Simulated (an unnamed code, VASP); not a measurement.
# Cross-check of H2CClF between VASP and the unnamed code, part 2 of 2

One calculation is typed for both programs; each brings its own data sets. How far apart do they land? The cell is taken from a series of runs on this material, whose earlier steps may have relaxed, scaled, displaced or heated it; both programs get it as it stands.

VASP 6.6.1 and the unnamed code.

So far: The starting structure; VASP: G0W0 gap, PBE0.

### 3. The unnamed code: G0W0 gap, PBE0

Level of this step: the unnamed code beside VASP: G0W0 on Kohn-Sham DFT, plane waves, PBE0 (unnamed code).

The unnamed code runs on its PAW soft_1 files.

The same cell, functional and mesh now go to the unnamed code, which takes its cutoff from its data sets.

Input file input.yaml:

```yaml
crystal:
  lattice:
    - [5.0206, 0.0, 0.0]
    - [0.0, 4.1477, 0.0]
    - [-2.1143188253, 0.0, 6.4288463713]
  atoms:
    - { symbol: H, position: [0.2852960594, 0.3914791351, 0.1553943381] }
    - { symbol: H, position: [0.7147039406, 0.8914791351, 0.8446056619] }
    - { symbol: H, position: [0.5707653094, 0.1078566959, 0.2708502709] }
    - { symbol: H, position: [0.4292346906, 0.6078566959, 0.7291497291] }
    - { symbol: C, position: [0.3460283809, 0.1408088981, 0.1943138297] }
    - { symbol: C, position: [0.6539716191, 0.6408088981, 0.8056861703] }
    - { symbol: Cl, position: [0.1663619786, 0.0024810456, 0.3682784982] }
    - { symbol: Cl, position: [0.8336380214, 0.5024810456, 0.6317215018] }
    - { symbol: F, position: [0.264389849, 0.9578742253, 0.0148699962] }
    - { symbol: F, position: [0.735610151, 0.4578742253, 0.9851300038] }
kpoints:
  mp_grid: { grid: [2, 4, 2] }
hamiltonian:
  xc: pbe0
  pseudopotentials: { kind: paw, paw: { folder: soft_1 } }
scf:
  occupations: { method: fixed }
gw:
  n_empty_bands: 303
  ecut_chi: 100
  qp_bands: [v3, c3]
  qp_kpoints: band_edges
  screening: { model: contour_deformation }
```

On the command line:

```sh
dft run input.yaml --threads 2 --pin off --max-ram 92160MiB --backend cuda --events-out ev --progress --plain --runs-dir out --devices 1 --max-vram 13GiB
```

Numbers of over 12 decimals in the logs are rounded to 6 here.

The log of the run:

```text
GPUs: using 1 of 1 available (devices: 1).
Engine: dft, x86_64-unknown-linux-gnu
Pseudopotentials: kind: paw
Pseudopotential: H, paw, valence charge 1, recommended cutoff 420 eV (normal), soft_1/H.paw
Pseudopotential: C, paw, valence charge 4, recommended cutoff 420 eV (normal), soft_1/C.paw
Pseudopotential: Cl, paw, valence charge 7, recommended cutoff 420 eV (normal), soft_1/Cl.paw
Pseudopotential: F, paw, valence charge 7, recommended cutoff 420 eV (normal), soft_1/F.paw
Functional definition: PBE0
  parameter a = 0.25
  parameter kappa = 0.804
  parameter beta = 0.066725
  exchange = (1 - a)*pbe_x(kappa = kappa, mu = beta*pi^2/3) + a*exact_x
  correlation = pbe_c(beta = beta)
davidson cushion auto → on  (no smearing: the cushion is to keep the highest requested band from converging to the state above it; pin scf.eigensolver.cushion to override)
device memory: the entry about to start is reckoned to put 1.0 GiB on a device that reports 52.0 GiB free (of which the cap on the GPU budget leaves the run 13.0 GiB)
GPU FFT provider: cuFFT
GPU libraries: cuBLAS 13.8.2, cuFFT 12.4.0, cuSOLVER 12.3.4
Crystal: 10 atoms, lattice volume = 133.874 Å³
Basis set: ecut = 420 eV, 2603 PW (Γ)
Bands: 30, of which v1, the nominal top of the filled ones, is band 20 counted from 1 (19 counted from 0)
Symmetry: 2 space group operations
Space group: P21 (ITA 4), of the structure as read, at distance tolerance 5.1e-5 Å
k-points: 12 of 16 (time reversal used)
Non-local potential: H, projectors of the file, l = 0: 2, l = 1: 1
Non-local potential: C, projectors of the file, l = 0: 2, l = 1: 2, l = 2: 1
Non-local potential: Cl, projectors of the file, l = 0: 2, l = 1: 2, l = 2: 1
Non-local potential: F, projectors of the file, l = 0: 2, l = 1: 2, l = 2: 1
PAW form: soft (Blöchl's): semilocal exchange-correlation on the pseudo side does not see the compensation charge
PAW frozen core: C, regenerated for the run's functional, and the local potential with it (the file was generated under x = pbe(κ = 0.804, μ = 0.219515), c = pbe(β = 0.066725))
PAW frozen core: Cl, regenerated for the run's functional, and the local potential with it (the file was generated under x = pbe(κ = 0.804, μ = 0.219515), c = pbe(β = 0.066725))
PAW frozen core: F, regenerated for the run's functional, and the local potential with it (the file was generated under x = pbe(κ = 0.804, μ = 0.219515), c = pbe(β = 0.066725))
PAW one-centre angular grid: H, 110 points (default); XC on 64 Gauss nodes
PAW one-centre angular grid: C, 110 points (default); XC on 64 Gauss nodes
PAW one-centre angular grid: Cl, 110 points (default); XC on 64 Gauss nodes
PAW one-centre angular grid: F, 110 points (default); XC on 64 Gauss nodes
Initial density: superposition of atomic densities (chi_scale 0.1, normalization cell, long waves kept (reshape's long-wave potential 0.59 eV rms))
Initial wavefunctions: pseudopotential atomic-orbital guess
GPU buffer pool allocated for 51840 grid points (all kernels)
GPU transforms: local potential and band sums: pruned to the plane-wave sphere, on 36×27×45
Functional: x = pbe(κ = 0.804, μ = 0.219515), c = pbe(β = 0.066725), warm-up for x = 0.75 pbe(κ = 0.804, μ = 0.219515) + 0.25 exact, c = pbe(β = 0.066725)
SCF iter   1: F=—  HF=-4347.476374 eV  |F-HF|=—  |Δ(HF+E_count)|=         —  Δρ=1.23e-1  dr2=1.88e1  ethr=1.00e-1  ⟨swp⟩=6.3  Hψ=1363  notcnv=0
preconditioner: auto → none  [insulator: Δε(μ)=4.345 eV  Ē_g=13.515 eV  n_scr=26 (ndim 8)  ℏωp=19.3 eV  f_vac=0.036]
SCF iter   2: F=—  HF=-4343.374605 eV  |F-HF|=—  |Δ(HF+E_count)|=    4.10e0  Δρ=8.60e-2  dr2=5.96e0  ethr=4.71e-2  ⟨swp⟩=3.2  Hψ=1033  notcnv=0
iter 3 solved again at ethr=1.01e-3 eV; its pass at ethr=1.49e-2 eV (dr2=4.03e-1 eV) is discarded
SCF iter   3: F=—  HF=-4341.713787 eV  |F-HF|=—  |Δ(HF+E_count)|=    1.66e0  Δρ=2.47e-2  dr2=3.97e-1  ethr=1.01e-3  ⟨swp⟩=2.8  Hψ=1708  notcnv=0  defer=1
SCF iter   4: F=—  HF=-4341.612250 eV  |F-HF|=—  |Δ(HF+E_count)|=   1.02e-1  Δρ=5.20e-3  dr2=2.25e-2  ethr=9.93e-4  ⟨swp⟩=3.2  Hψ=862  notcnv=0  defer=1
SCF iter   5: F=-4341.608740 eV  HF=-4341.609862 eV  |F-HF|=1.12e-3  |Δ(HF+E_count)|=   2.39e-3  Δρ=1.37e-3  dr2=1.95e-3  ethr=5.62e-5  ⟨swp⟩=4.0  Hψ=1018  notcnv=0
SCF 1 stopped early in 5 iterations: F = -4341.608740 eV  dr2 = 1.95e-3
  greatest PAW one-centre occupation: 0.931 electrons in one spin orbital (limit 2), on the F atom at site 9 (counted from 0), in its partial waves of l = 0
device memory: the entry about to start is reckoned to put 1.5 GiB (of the 1.6 GiB reckoned in all, the device holds 0.1 GiB already) on a device that reports 51.9 GiB free (of which the cap on the GPU budget leaves the run 12.9 GiB)
GPU FFT provider: cuFFT
GPU libraries: cuBLAS 13.8.2, cuFFT 12.4.0, cuSOLVER 12.3.4
Initial density: handed on by an earlier stage of this run
[...]
Free energy (F): -4343.427641 eV
Frozen-core exchange: fock
Harris-Foulkes:  -4343.427641 eV  (|F-HF|=7.86e-8)
Internal energy: -4343.427641 eV  (E = F + TS)
E sigma→0 (E₀):  -4343.427641 eV
Fermi energy:    -2.149000 eV
--- Per-component energies (eV) ---
  E_band       = -388.149372
  E_kinetic    = 929.261756
  E_local      = -2731.877554  (includes V_loc(G=0)·N_el)
  E_nonlocal   = 282.077480
  E_hartree    = 989.466692
  E_xc         = -382.611174
  E_vxc        = -454.436886  (∫ρ·V_xc dr)
  E_exx        = -125.093808  (= α·E_x^exact, valence–valence)
  E_paw        = -1920.169690  (= ΣΔE_a)
  E_vpaw       = -141.909946  (= ΣTr[D̂ρ^β])
  E_aug_tail   = -0.002831  (compensation charges beyond the density's cutoff)
  E_ewald      = -1384.178092
  E_core_change = -0.300420  (= ΣΔE_core)
  E_smearing   = -0.000000  (= −TS)
  E_closure    = 0.000000  (closes the sum)
  Σ components = -4343.427641   (vs F -4343.427641, Δ=-9.09e-13)
--- Band table (eV; the first three rows and the last of 12) ---
  k-point 0: bands = [... 16 lower, -2.9217, -2.9050, -2.8774, -2.3710, 6.7595, 7.0283, 7.3198, 8.6623, ... 3 higher]
  k-point 1: bands = [... 16 lower, -3.0770, -2.7833, -2.7675, -2.3947, 6.8126, 6.9087, 7.5400, 8.1191, ... 3 higher]
  k-point 2: bands = [... 16 lower, -2.9956, -2.9496, -2.7509, -2.3706, 6.7037, 7.0747, 7.7446, 8.7938, ... 3 higher]
  k-point 11: bands = [... 16 lower, -2.9360, -2.9360, -2.1503, -2.1503, 6.9967, 6.9967, 8.1863, 8.1863, ... 3 higher]
  guard bands above this table: 3 of the run's 30 bands. The solve was not asked for them (output.publish_guard_bands: true or output.eigenvalues: true publishes all)
--- G₀W₀: contour deformation, 5 samples at zero and on the imaginary axis and 1 off it, 16 q-points, 303 empty bands' worth ---
  eigenvalues of the whole cell's RPA ε∞ on this k-mesh (on a slab, of 1 + 4πα/V) = 1.8240, 1.8342, 2.0824; static W/v taken at q = 0 is 0.518185
  bands read: the sum over 323 bands ends inside a degenerate multiplet in 4 slots, whose members it reads at an even weight; the widest, k=4: bands 323 to 324 (counted from 1) at 1/2 each
  gw.qp_kpoints: band_edges: 12 of 12 stored k-points solved, in 1 pass; an edge of the gap read off the rows below is read off those points alone
    ik  band        ε_KS         Σx   Σc(E_QP)       V_xc       Z   E_QP_lin       E_QP  E_QP is
     0    18     -2.9050   -21.7851     2.2540   -18.4282  0.8487    -4.0149    -4.0078  root
     0    19     -2.8774   -20.6852     2.1217   -17.3702  0.8508    -4.0791    -4.0707  root
     0    20     -2.3710   -21.2226     2.0639   -18.0361  0.8524    -3.5005    -3.4935  root
     0    21      6.7595    -7.7761    -3.1792   -12.1812  0.8742     7.9920     7.9853  root
     0    22      7.0283    -8.1520    -3.2434   -12.6799  0.8707     8.3205     8.3128  root
     0    23      7.3198    -5.7876    -3.0198    -9.5839  0.8868     8.0988     8.0963  root
     1    18     -2.7833   -21.3922     2.1785   -18.0609  0.8518    -3.9437    -3.9362  root
     1    19     -2.7675   -20.8523     2.1223   -17.5454  0.8511    -3.9604    -3.9522  root
     1    20     -2.3947   -21.3660     2.0601   -18.2112  0.8513    -3.4960    -3.4894  root
     1    21      6.8126    -7.2333    -3.1086   -11.4579  0.8781     7.9341     7.9286  root
     1    22      6.9087    -8.8120    -3.3994   -13.6129  0.8663     8.3195     8.3102  root
     1    23      7.5400    -5.3436    -2.9319    -9.0000  0.8895     8.2668     8.2646  root
     2    18     -2.9496   -21.6579     2.2470   -18.2929  0.8494    -4.0748    -4.0676  root
     2    19     -2.7509   -21.0723     2.1603   -17.7401  0.8517    -3.9306    -3.9227  root
     2    20     -2.3706   -21.4516     2.1165   -18.2097  0.8532    -3.5029    -3.4960  root
     2    21      6.7037    -7.8285    -3.1662   -12.2024  0.8744     7.9179     7.9115  root
     2    22      7.0747    -8.5288    -3.3224   -13.2074  0.8680     8.4396     8.4309  root
     2    23      7.7446    -6.2755    -3.1623   -10.3878  0.8824     8.6987     8.6946  root
     3    18     -2.8870   -21.2699     2.1542   -17.9719  0.8509    -4.0383    -4.0308  root
     3    19     -2.6794   -21.1728     2.1631   -17.8402  0.8522    -3.8568    -3.8490  root
     3    20     -2.4429   -21.3325     2.1046   -18.1018  0.8528    -3.5760    -3.5691  root
     3    21      6.8766    -8.6119    -3.3218   -13.2931  0.8681     8.2445     8.2359  root
     3    22      6.9266    -7.4035    -3.1624   -11.7454  0.8759     8.1123     8.1061  root
     3    23      8.1083    -7.5636    -3.2729   -12.0415  0.8760     9.3201     9.3132  root
[...]
10    22      7.0079    -8.8059    -3.3435   -13.5298  0.8667     8.3972     8.3882  root
    10    23      7.8893    -5.4982    -3.0180    -9.4000  0.8894     8.7764     8.7731  root
    11    18     -2.9360   -21.8030     2.2341   -18.4669  0.8502    -4.0449    -4.0380  root
    11    19     -2.1503   -21.6983     2.1445   -18.4290  0.8543    -3.2818    -3.2751  root
    11    20     -2.1503   -21.6983     2.1445   -18.4290  0.8543    -3.2818    -3.2751  root
    11    21      6.9967    -8.7279    -3.3227   -13.4182  0.8682     8.3731     8.3643  root
    11    22      6.9967    -8.7279    -3.3227   -13.4182  0.8682     8.3731     8.3643  root
    11    23      8.1863    -6.0590    -3.1220   -10.1728  0.8838     9.1825     9.1781  root
```

Run time: 49 s. Hardware: 1 × NVIDIA H100 80GB HBM3 (shared by up to 6 runs) with 2 threads of AMD EPYC 7R13 (Zen 3), shared host; peak memory 1.6 GiB.

Reading the cycles: dr2 is the Hartree energy of the density residual (eV), the measure of convergence; HF is the Harris–Foulkes estimate of the energy, which meets the free energy F at convergence.

### 4. Differences

Known differences besides the potentials themselves: exact exchange at q = 0 is treated differently, which shows on coarse meshes; VASP keeps PBE cores, the unnamed code makes them for the functional; fixed occupations in the unnamed code, narrow Gaussian smearing in VASP; the cutoff is 420 eV in the unnamed code and 520 eV in VASP; the unnamed code integrates over frequency by contour deformation, VASP on a grid of NOMEGA points; the unnamed code's G0W0 levels solve the quasiparticle equation, VASP's are linearised. Total energies have different zeros and are not compared.

The two programs side by side:

```csv
quantity,unnamed code,VASP,difference
G0W0 gap on the mesh (eV),10.88,10.92,-0.04
Kohn-Sham gap under it (eV),8.54,8.57,-0.03
```

### 5. What came out

```json
{"difference in G0W0 gap on the mesh (G0W0 gap, PBE0)": "-0.040 eV"}
```

The difference in G0W0 gap on the mesh is -0.040 eV (G0W0 gap, PBE0). Such differences can come from data sets, numerical settings and the points named under the comparisons, not from the functional's error against experiment.

[Lines on the potential files, build, host, timing and source positions are cut from VASP's logs without a mark.]

[Logs are printed without paths, hosts, clocks, repeated set-up lines and the standing remarks that a program may print on its own settings, such as how far it seeks lower states.]

[Hosts, paths, dates, database ids (printed as entryN), source tags and the programs' standing remarks are cut or masked in the printed files.]

[VASP runs that did not converge can be left out without a line of their own.]
